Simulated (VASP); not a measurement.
# LaB2Rh2C (I4/mmm) in VASP: a series of runs

The runs below take LaB2Rh2C through single point, relaxation of cell and atoms, with PBEsol.

Everything below comes from runs of VASP 6.6.1. Logs are shortened: lines on timing, memory, paths and dates and some standing lists are left out, and cuts for length are marked.

## 1. The cell of the first run

Symmetry: I4/mmm, No. 139, tetragonal system. Conventional cell: a = 3.851 Å, b = 3.851 Å, c = 10.265 Å, α = 90.00°, β = 90.00°, γ = 90.00°. B (site symmetry 4mm) has 1 C at 1.50 Å within 2.0 Å. C (site symmetry 4/mmm) has 2 B at 1.50 Å within 2.0 Å. Within 3.7 Å of La (site symmetry 4/mmm) lie 4 C at 2.72 Å and 10 B at 3.11 to 3.63 Å and 8 Rh at 3.21 Å. Within 2.9 Å of Rh (site symmetry -4m2) lie 4 B at 2.20 Å and 4 Rh at 2.72 Å.

## 2. Single point, PBEsol

File INCAR:

```
PREC = Accurate
ENCUT = 520
EDIFF = 1E-7
ISMEAR = 0
SIGMA = 0.1
LREAL = F
LASPH = T
NELM = 100
ALGO = Normal
ISIF = 2
LWAVE = F
LCHARG = T
GGA = PS
LELF = T
LVHAR = T
NBANDS = 34
```

File KPOINTS:

```
regular mesh
0
Gamma
  8 8 8
```

File POSCAR:

```
LaB2Rh2C
1.0
   -1.9255301248      1.9255301248      5.1323522348
    1.9255301248     -1.9255301248      5.1323522348
    1.9255301248      1.9255301248     -5.1323522348
B C La Rh
2 1 1 2
Direct
    0.3535438956      0.3535438956      0.0000000000
    0.6464561044      0.6464561044      0.0000000000
    0.5000000000      0.5000000000      0.0000000000
    0.0000000000      0.0000000000      0.0000000000
    0.2500000000      0.7500000000      0.5000000000
    0.7500000000      0.2500000000      0.5000000000
```

Potentials or basis: VASP PAW PBE potentials, release 64 (B, C, La, Rh_pv).

On the command line:

```console
cat potpaw_PBE.64/B/POTCAR potpaw_PBE.64/C/POTCAR potpaw_PBE.64/La/POTCAR potpaw_PBE.64/Rh_pv/POTCAR > POTCAR
mpirun -np 1 vasp_std > vasp.out
```

OUTCAR:

```text
PREC = Accurate
   ENCUT = 520
   EDIFF = 1E-7
   ISMEAR = 0
   LREAL = F
   LASPH = T
   NELM = 100
   ISIF = 2
   GGA = PS

 ion  position               nearest neighbor table
   1  0.354  0.354  0.000-   3 1.50   5 2.20   6 2.20   5 2.20   6 2.20
   2  0.646  0.646  0.000-   3 1.50   6 2.20   5 2.20   5 2.20   6 2.20
   3  0.500  0.500  0.000-   1 1.50   2 1.50   4 2.72   4 2.72   4 2.72   4 2.72
   4  0.000  0.000  0.000-   3 2.72   3 2.72   3 2.72   3 2.72   6 3.21   5 3.21   6 3.21   5 3.21
                             6 3.21   6 3.21   5 3.21   5 3.21
   5  0.250  0.750  0.500-   1 2.20   2 2.20   1 2.20   2 2.20   6 2.72   6 2.72   6 2.72   6 2.72
                             4 3.21   4 3.21   4 3.21   4 3.21
   6  0.750  0.250  0.500-   1 2.20   2 2.20   1 2.20   2 2.20   5 2.72   5 2.72   5 2.72   5 2.72
                             4 3.21   4 3.21   4 3.21   4 3.21

  LATTYP: Found a body centered tetragonal cell.
 ALAT       =     3.8510602496
 C/A-ratio  =     2.6654229756

  Lattice vectors:

 A1 = (  -1.9255301248,   1.9255301248,   5.1323522348)
 A2 = (   1.9255301248,  -1.9255301248,   5.1323522348)
 A3 = (   1.9255301248,   1.9255301248,  -5.1323522348)

Analysis of symmetry for initial positions (statically):
=====================================================================
 Subroutine PRICEL returns:
 Original cell was already a primitive cell.

 Routine SETGRP: Setting up the symmetry group for a
 body centered tetragonal supercell.

 Subroutine GETGRP returns: Found 16 space group operations
 (whereof 16 operations were pure point group operations)
 out of a pool of 16 trial point group operations.

The static configuration has the point symmetry D_4h.

Analysis of symmetry for dynamics (positions and initial velocities):
=====================================================================
 Subroutine PRICEL returns:
 Original cell was already a primitive cell.

 Routine SETGRP: Setting up the symmetry group for a
 body centered tetragonal supercell.

 Subroutine GETGRP returns: Found 16 space group operations
 (whereof 16 operations were pure point group operations)
 out of a pool of 16 trial point group operations.

The dynamic configuration has the point symmetry D_4h.

 Subroutine INISYM returns: Found 16 space group operations
 (whereof 16 operations are pure point group operations),
 and found     1 'primitive' translations

----------------------------------------------------------------------------------------

                                     Primitive cell

  volume of cell :      76.1162

  direct lattice vectors                    reciprocal lattice vectors
    -1.925530125  1.925530125  5.132352235     0.000000000  0.259668750  0.097421217
     1.925530125 -1.925530125  5.132352235     0.259668750  0.000000000  0.097421217
     1.925530125  1.925530125 -5.132352235     0.259668750  0.259668750  0.000000000

  length of vectors
     5.810023407  5.810023407  5.810023407     0.277342303  0.277342303  0.367227068

  position of ions in fractional coordinates (direct lattice)
     0.353543896  0.353543896  0.000000000
     0.646456104  0.646456104  0.000000000
     0.500000000  0.500000000  0.000000000
     0.000000000  0.000000000  0.000000000
     0.250000000  0.750000000  0.500000000
     0.750000000  0.250000000  0.500000000

  ion indices of the primitive-cell ions
   primitive index   ion index
                 1           1
                 2           2
                 3           3
                 4           4
                 5           5
                 6           6

----------------------------------------------------------------------------------------

 KPOINTS: regular mesh

Automatic generation of k-mesh.
 Grid dimensions read from file:
 generate k-points for:    8    8    8

 Generating k-lattice:

  Cartesian coordinates                     Fractional coordinates (reciprocal lattice)
     0.000000000  0.032458594  0.012177652     0.125000000  0.000000000  0.000000000
     0.032458594  0.000000000  0.012177652     0.000000000  0.125000000  0.000000000
     0.032458594  0.032458594  0.000000000     0.000000000  0.000000000  0.125000000

  Length of vectors
     0.034667788  0.034667788  0.045903383

  Shift w.r.t. Gamma in fractional coordinates (k-lattice)
     0.000000000  0.000000000  0.000000000

 Subroutine IBZKPT returns following result:
 ===========================================

 Found     59 irreducible k-points:

 Following reciprocal coordinates:
            Coordinates               Weight
  0.000000  0.000000  0.000000      1.000000
  0.125000  0.000000 -0.000000      8.000000
  0.250000  0.000000 -0.000000      8.000000
  0.375000  0.000000  0.000000      8.000000
  0.500000  0.000000 -0.000000      4.000000
  0.125000  0.125000 -0.000000      8.000000
[... 16 lines left out ...]
  0.250000  0.125000  0.125000     16.000000
  0.375000  0.125000  0.125000      8.000000
[... 35 lines left out ...]
   EFERMI_NEDOS =   21; number of points for ismear=-14 and -15
   IALGO  =     38    algorithm
   IMIX   =      4    mixing-type and parameters
     AMIX     =   0.40;   BMIX     =  1.00
     AMIX_MAG =   1.60;   BMIX_MAG =  1.00
  volume/ion in A,a.u.               =      12.69        85.61
  Fermi-wavevector in a.u.,A,eV,Ry     =   1.432537  2.707102 27.921364  2.052162
  Thomas-Fermi vector in A             =   2.552154
   LORBIT       =      0    0 simple, 1 ext, 2 COOP (PROOUT), +10 PAW based schemes
   GGA     = PS    functional components
   LHFCALC =     F    Hartree Fock is set to
   AEXX    =    0.0000 exact exchange contribution
   IVDW    =     0    specifies the selected vdW correction
   LEPSILON=     F    determine dielectric tensor
   LRPA    =     F    only Hartree local field effects (RPA)
 non-spin polarized calculation
 Gauss-broadening in eV      SIGMA  =   0.10
  energy-cutoff  :      520.00
  volume of cell :       76.12
 maximum number of plane-waves:      2076
 NGX is ok and might be reduce to    48
   NGX = 21   NGY = 21   NGZ = 21

 number of electron      50.9999998 magnetization

 Free energy of the ion-electron system (eV)
  ---------------------------------------------------
  ext. energy  EPLUGINS =         0.00000000
  ---------------------------------------------------
  free energy    TOTEN  =       -48.99909791 eV

  energy without entropy =      -48.98928569  energy(sigma->0) =      -48.99419180

 E-fermi :   9.4716     XC(G=0): -12.4366

 val. band max:        9.4490574628   @ k =  -0.3750   0.3750   0.2500
 cond. band min:       9.4875526154   @ k =   0.0000   0.0000   0.0000
 fundamental gap:      0.0384951526
 Fermi energy:         9.4715966695

 k-point     1 :       0.0000    0.0000    0.0000
  band No.  band energies     occupation
      1     -36.6508      2.00000
      2     -36.6508      2.00000
      3     -36.3418      2.00000
      4     -36.3298      2.00000
      5     -36.3298      2.00000
      6     -36.2637      2.00000
[... 26 lines left out ...]
     33      13.1212      0.00000
     34      13.1212      0.00000

 k-point     2 :       0.1250    0.0000   -0.0000
  band No.  band energies     occupation
      1     -36.6398      2.00000
      2     -36.6388      2.00000
      3     -36.3433      2.00000
      4     -36.3422      2.00000
      5     -36.3388      2.00000
      6     -36.2667      2.00000
[... 26 lines left out ...]
     33      13.0630      0.00000
     34      13.1226      0.00000

 k-point     3 :       0.2500    0.0000   -0.0000
  band No.  band energies     occupation
      1     -36.6081      2.00000
      2     -36.6044      2.00000
      3     -36.3813      2.00000
      4     -36.3775      2.00000
      5     -36.3303      2.00000
      6     -36.2751      2.00000
[... 26 lines left out ...]
     33      13.0330      0.00000
     34      13.1459      0.00000
[... 704 lines left out ...]
 k-point    23 :       0.2500    0.1250    0.1250
  band No.  band energies     occupation
      1     -36.6690      2.00000
      2     -36.5835      2.00000
      3     -36.4087      2.00000
      4     -36.3207      2.00000
      5     -36.3130      2.00000
      6     -36.2918      2.00000
[... 26 lines left out ...]
     33      13.0495      0.00000
     34      13.0837      0.00000

 k-point    24 :       0.3750    0.1250    0.1250
  band No.  band energies     occupation
      1     -36.6375      2.00000
      2     -36.6374      2.00000
      3     -36.3544      2.00000
      4     -36.3544      2.00000
      5     -36.3024      2.00000
      6     -36.3024      2.00000
[... 26 lines left out ...]
     33      13.0570      0.00000
     34      13.0782      0.00000

 [... further k-points ...]

------------------------ aborting loop because EDIFF is reached ----------------------------------------

  FORCE on cell =-STRESS in cart. coord.  units (eV):
  Direction    XX          YY          ZZ          XY          YZ          ZX
  --------------------------------------------------------------------------------------
  -------------------------------------------------------------------------------------
  Total       -0.0359348     -0.0359348      0.0643046      0.0000000     -0.0000000     -0.0000000
  in kB       -0.7563956     -0.7563956      1.3535547      0.0000000     -0.0000000     -0.0000000
  external PRESSURE =      -0.0530788 kB  Pullay stress =       0.0000000 kB

 VOLUME and BASIS-vectors are now :
 -----------------------------------------------------------------------------
  energy-cutoff  :      520.00
  volume of cell :       76.12
      direct lattice vectors                 reciprocal lattice vectors
    -1.925530125  1.925530125  5.132352235     0.000000000  0.259668750  0.097421217
     1.925530125 -1.925530125  5.132352235     0.259668750  0.000000000  0.097421217
     1.925530125  1.925530125 -5.132352235     0.259668750  0.259668750  0.000000000

 POSITION                                       TOTAL-FORCE (eV/Angst)
 -----------------------------------------------------------------------------------
      0.00000      0.00000      3.62902        -0.000000     -0.000000     -0.035364
      0.00000      0.00000      6.63568         0.000000      0.000000      0.035364
      0.00000      0.00000      5.13235        -0.000000     -0.000000     -0.000000
      0.00000      0.00000      0.00000        -0.000000     -0.000000     -0.000000
      1.92553     -0.00000      2.56618        -0.000000     -0.000000      0.000000
     -0.00000      1.92553      2.56618        -0.000000     -0.000000      0.000000
 -----------------------------------------------------------------------------------
    total drift:                                0.000000     -0.000000      0.000000

  FREE ENERGIE OF THE ION-ELECTRON SYSTEM (eV)
  ---------------------------------------------------
  free  energy   TOTEN  =       -48.9990979106 eV

  energy  without entropy=      -48.9892856914  energy(sigma->0) =      -48.99419180
```

It took 12 min on 1 thread of Intel Xeon 8259CL, shared host; peak memory 0.46 GiB.

What came out:

```
Free energy            : -48.9991 eV
Pressure               : 0.0 GPa
Largest force          : 0.035 eV/Å
Band gap on the k mesh : zero (an odd number of electrons rules out a gap without spin polarisation)
```

Forces on the atoms (eV/Å):
```
B    0.000  0.000 -0.035
B    0.000  0.000  0.035
C    0.000  0.000  0.000
La   0.000  0.000  0.000
Rh   0.000  0.000  0.000
Rh   0.000  0.000  0.000
```

Caveat: the PAW data sets were made with another functional, which shifts forces and pressure a little; spin-orbit coupling is left out, which moves the levels of the heavy elements; an odd number of electrons without spin polarisation forces a metal; a magnetic or distorted state may lie lower.

## 3. Single point, PBEsol

File INCAR:

```
ALGO = Normal
EDIFF = 1E-6
ENCUT = 520
GGA = PS
ISIF = 2
ISMEAR = 0
LASPH = True
LCHARG = True
LELF = True
LREAL = False
LVHAR = True
LWAVE = False
NBANDS = 34
NELM = 100
PREC = Accurate
SIGMA = 0.05
```

File KPOINTS:

```
k-points
0
Gamma
  12 12 12
```

File POSCAR:

```
LaB2Rh2C
1.0
   -1.9253250728      1.9253250728      5.1329827280
    1.9253250728     -1.9253250728      5.1329827280
    1.9253250728      1.9253250728     -5.1329827280
B C La Rh
2 1 1 2
Direct
    0.3536243570      0.3536243570      0.0000000000
    0.6463756430      0.6463756430      0.0000000000
    0.5000000000      0.5000000000      0.0000000000
    0.0000000000      0.0000000000      0.0000000000
    0.2500000000      0.7500000000      0.5000000000
    0.7500000000      0.2500000000      0.5000000000
```

Potentials or basis: VASP PAW PBE potentials, release 64 (B, C, La, Rh_pv).

On the command line:

```console
cat potpaw_PBE.64/B/POTCAR potpaw_PBE.64/C/POTCAR potpaw_PBE.64/La/POTCAR potpaw_PBE.64/Rh_pv/POTCAR > POTCAR
mpirun -np 1 vasp_std > vasp.out
```

It took 32 min on 1 thread of Intel Xeon 8259CL, shared host; peak memory 0.69 GiB.

The run converged. Its results:

- Free energy: -48.9931 eV
- Pressure: 0.0 GPa
- Largest force: 0.036 eV/Å
- Band gap on the k mesh: zero (an odd number of electrons rules out a gap without spin polarisation)

Forces on the atoms (eV/Å):
```
B    0.000  0.000 -0.036
B    0.000  0.000  0.036
C    0.000  0.000  0.000
La   0.000  0.000  0.000
Rh   0.000  0.000  0.000
Rh   0.000  0.000  0.000
```

Stress tensor (GPa, compression positive):
```
-0.04  0.00  0.00
 0.00 -0.04  0.00
 0.00  0.00  0.15
```

Levels at points of the mesh, in eV from the Fermi level:
| k point | band 22 | band 23 | band 24 | band 25 | band 26 | band 27 | band 28 | band 29 | band 30 | band 31 |
| --- | --- | --- | --- | --- | --- | --- | --- | --- | --- | --- |
| (0.00, 0.00, 0.00) | -0.61 | -0.61 | -0.02 | -0.02 | -0.02 | 0.01 | 1.36 | 2.75 | 3.40 | 3.40 |
| (0.50, 0.00, 0.00) | -2.18 | -1.92 | -1.69 | -1.30 | -0.68 | 2.28 | 2.92 | 2.99 | 3.10 | 3.47 |
| (0.50, 0.50, 0.00) | -1.38 | -0.93 | -0.79 | -0.62 | -0.61 | 0.21 | 1.98 | 2.75 | 2.86 | 3.30 |
| (0.50, 0.50, 0.50) | -0.42 | -0.21 | -0.21 | 0.00 | 1.36 | 2.05 | 2.30 | 2.30 | 2.92 | 3.47 |

Caveat: the PAW data sets were made with another functional, which shifts forces and pressure a little; spin-orbit coupling is left out, which moves the levels of the heavy elements; an odd number of electrons without spin polarisation forces a metal; a magnetic or distorted state may lie lower.

## 4. Relaxation of cell and atoms, PBEsol

This run uses another cell than the first one, of 13.29 Å³/atom.

File INCAR:

```
ALGO = Normal
EDIFF = 1E-6
EDIFFG = -0.05
ENCUT = 600
GGA = PS
IBRION = 2
ISIF = 3
ISMEAR = 0
LASPH = True
LCHARG = False
LREAL = False
LWAVE = False
NELM = 60
NSW = 100
PREC = Accurate
SIGMA = 0.1
```

File KPOINTS:

```
k-points
0
Gamma
  8 8 8
```

File POSCAR:

```
LaB2Rh2C
1.0
   -1.9587227900      1.9587227900      5.1970867800
    1.9587227900     -1.9587227900      5.1970867800
    1.9587227900      1.9587227900     -5.1970867800
B C La Rh
2 1 1 2
Direct
    0.3550290000      0.3550290000      0.0000000000
    0.6449710000      0.6449710000      0.0000000000
    0.5000000000      0.5000000000      0.0000000000
    0.0000000000      0.0000000000      0.0000000000
    0.2500000000      0.7500000000      0.5000000000
    0.7500000000      0.2500000000      0.5000000000
```

On the command line:

```console
cat potpaw_PBE.64/B/POTCAR potpaw_PBE.64/C/POTCAR potpaw_PBE.64/La/POTCAR potpaw_PBE.64/Rh_pv/POTCAR > POTCAR
mpirun -np 1 vasp_std > vasp.out
```

Run time: 28 min. Hardware: 1 thread of Intel Xeon 8259CL, shared host; peak memory 0.51 GiB.

It converged, with:

- Free energy: -49.0058 eV
- Relaxed volume: 12.67 Å³/atom
- Relaxed cell: a = 5.814 Å, b = 5.814 Å, c = 5.814 Å, α = 141.36°, β = 141.36°, γ = 55.79°
- Space group after relaxing (to 0.1 Å): I4/mmm (No. 139)
- Energy gained by relaxing: 18.1 meV/atom
- Ionic steps: 6
- Pressure after relaxing: 0.1 GPa
- Largest force after relaxing: 0.016 eV/Å
- Band gap on the k mesh: zero (an odd number of electrons rules out a gap without spin polarisation)

Forces on the atoms (eV/Å):
```
B    0.000  0.000 -0.016
B    0.000  0.000  0.016
C    0.000  0.000  0.000
La   0.000  0.000  0.000
Rh   0.000  0.000  0.000
Rh   0.000  0.000  0.000
```

Stress tensor (GPa, compression positive):
```
 0.18  0.00  0.00
 0.00  0.18  0.00
 0.00  0.00 -0.10
```

Step by step:
```
step  energy change (eV)  largest force (eV/Å)  pressure (GPa)  volume (Å³)
   1              0.0000                0.3007           -8.48        79.76
   2              0.0561                0.2360           13.27        71.91
   3             -0.1052                0.3083            0.13        76.11
   4             -0.1052                0.3086            0.34        76.04
   5             -0.1066                0.1911           -0.01        76.04
   6             -0.1084                0.0159            0.09        76.04
```

Final structure:
```
B C La Rh
1.0
    -1.92346    1.92346    5.13824
     1.92346   -1.92346    5.13824
     1.92346    1.92346   -5.13824
B C La Rh
2 1 1 2
Direct
  0.35363 0.35363 0.00000
  0.64637 0.64637 0.00000
  0.50000 0.50000 0.00000
  0.00000 0.00000 0.00000
  0.25000 0.75000 0.50000
  0.75000 0.25000 0.50000
```

Levels at points of the mesh, in eV from the Fermi level:
```
           k point  band 22  band 23  band 24  band 25  band 26  band 27  band 28  band 29  band 30
(0.00, 0.00, 0.00)    -0.57    -0.57     0.02     0.03     0.03     0.05     1.40     2.77     3.44
(0.50, 0.00, 0.00)    -2.16    -1.89    -1.67    -1.27    -0.66     2.31     2.96     3.02     3.14
(0.50, 0.50, 0.00)    -1.35    -0.90    -0.77    -0.59    -0.58     0.25     2.02     2.78     2.90
(0.50, 0.50, 0.50)    -0.40    -0.17    -0.17     0.03     1.40     2.08     2.33     2.33     2.96
```

Caveat: the PAW data sets were made with another functional, which shifts forces and pressure a little; spin-orbit coupling is left out, which moves the levels of the heavy elements; an odd number of electrons without spin polarisation forces a metal; a magnetic or distorted state may lie lower.

## 5. The runs side by side

| task | cell | k mesh | cutoff (eV) | smearing | gap on the mesh (eV) | pressure (GPa) | largest force (eV/Å) |
| --- | --- | --- | --- | --- | --- | --- | --- |
| single point | a = 5.810 Å, angles 141.3, 141.3, 55.9°, 6 atoms, atomic positions A | 8 × 8 × 8 | 520 | gaussian 0.1 eV | none | 0.0 | 0.04 |
| single point | a = 5.810 Å, angles 141.3, 141.3, 55.9°, 6 atoms, atomic positions B | 12 × 12 × 12 | 520 | gaussian 0.05 eV | none | 0.0 | 0.04 |
| relaxation of cell and atoms | relaxed from a = 5.889 Å, angles 141.1, 141.1, 56.1°, 6 atoms, atomic positions C | 8 × 8 × 8 | 600 | gaussian 0.1 eV | none | 0.1 | 0.02 |

Alike in all rows: level PBEsol; potentials or basis VASP PAW PBE potentials, release 64 (B, C, La, Rh_pv); no spin polarisation.

Caveats: the PAW data sets were made with another functional, which shifts forces and pressure a little; spin-orbit coupling is left out, which moves the levels of the heavy elements; an odd number of electrons without spin polarisation forces a metal; a magnetic or distorted state may lie lower.

Absolute energies hang on the potentials; compare differences alone.

The gap in the log of VASP goes by the Fermi energy; the results here count the filled bands.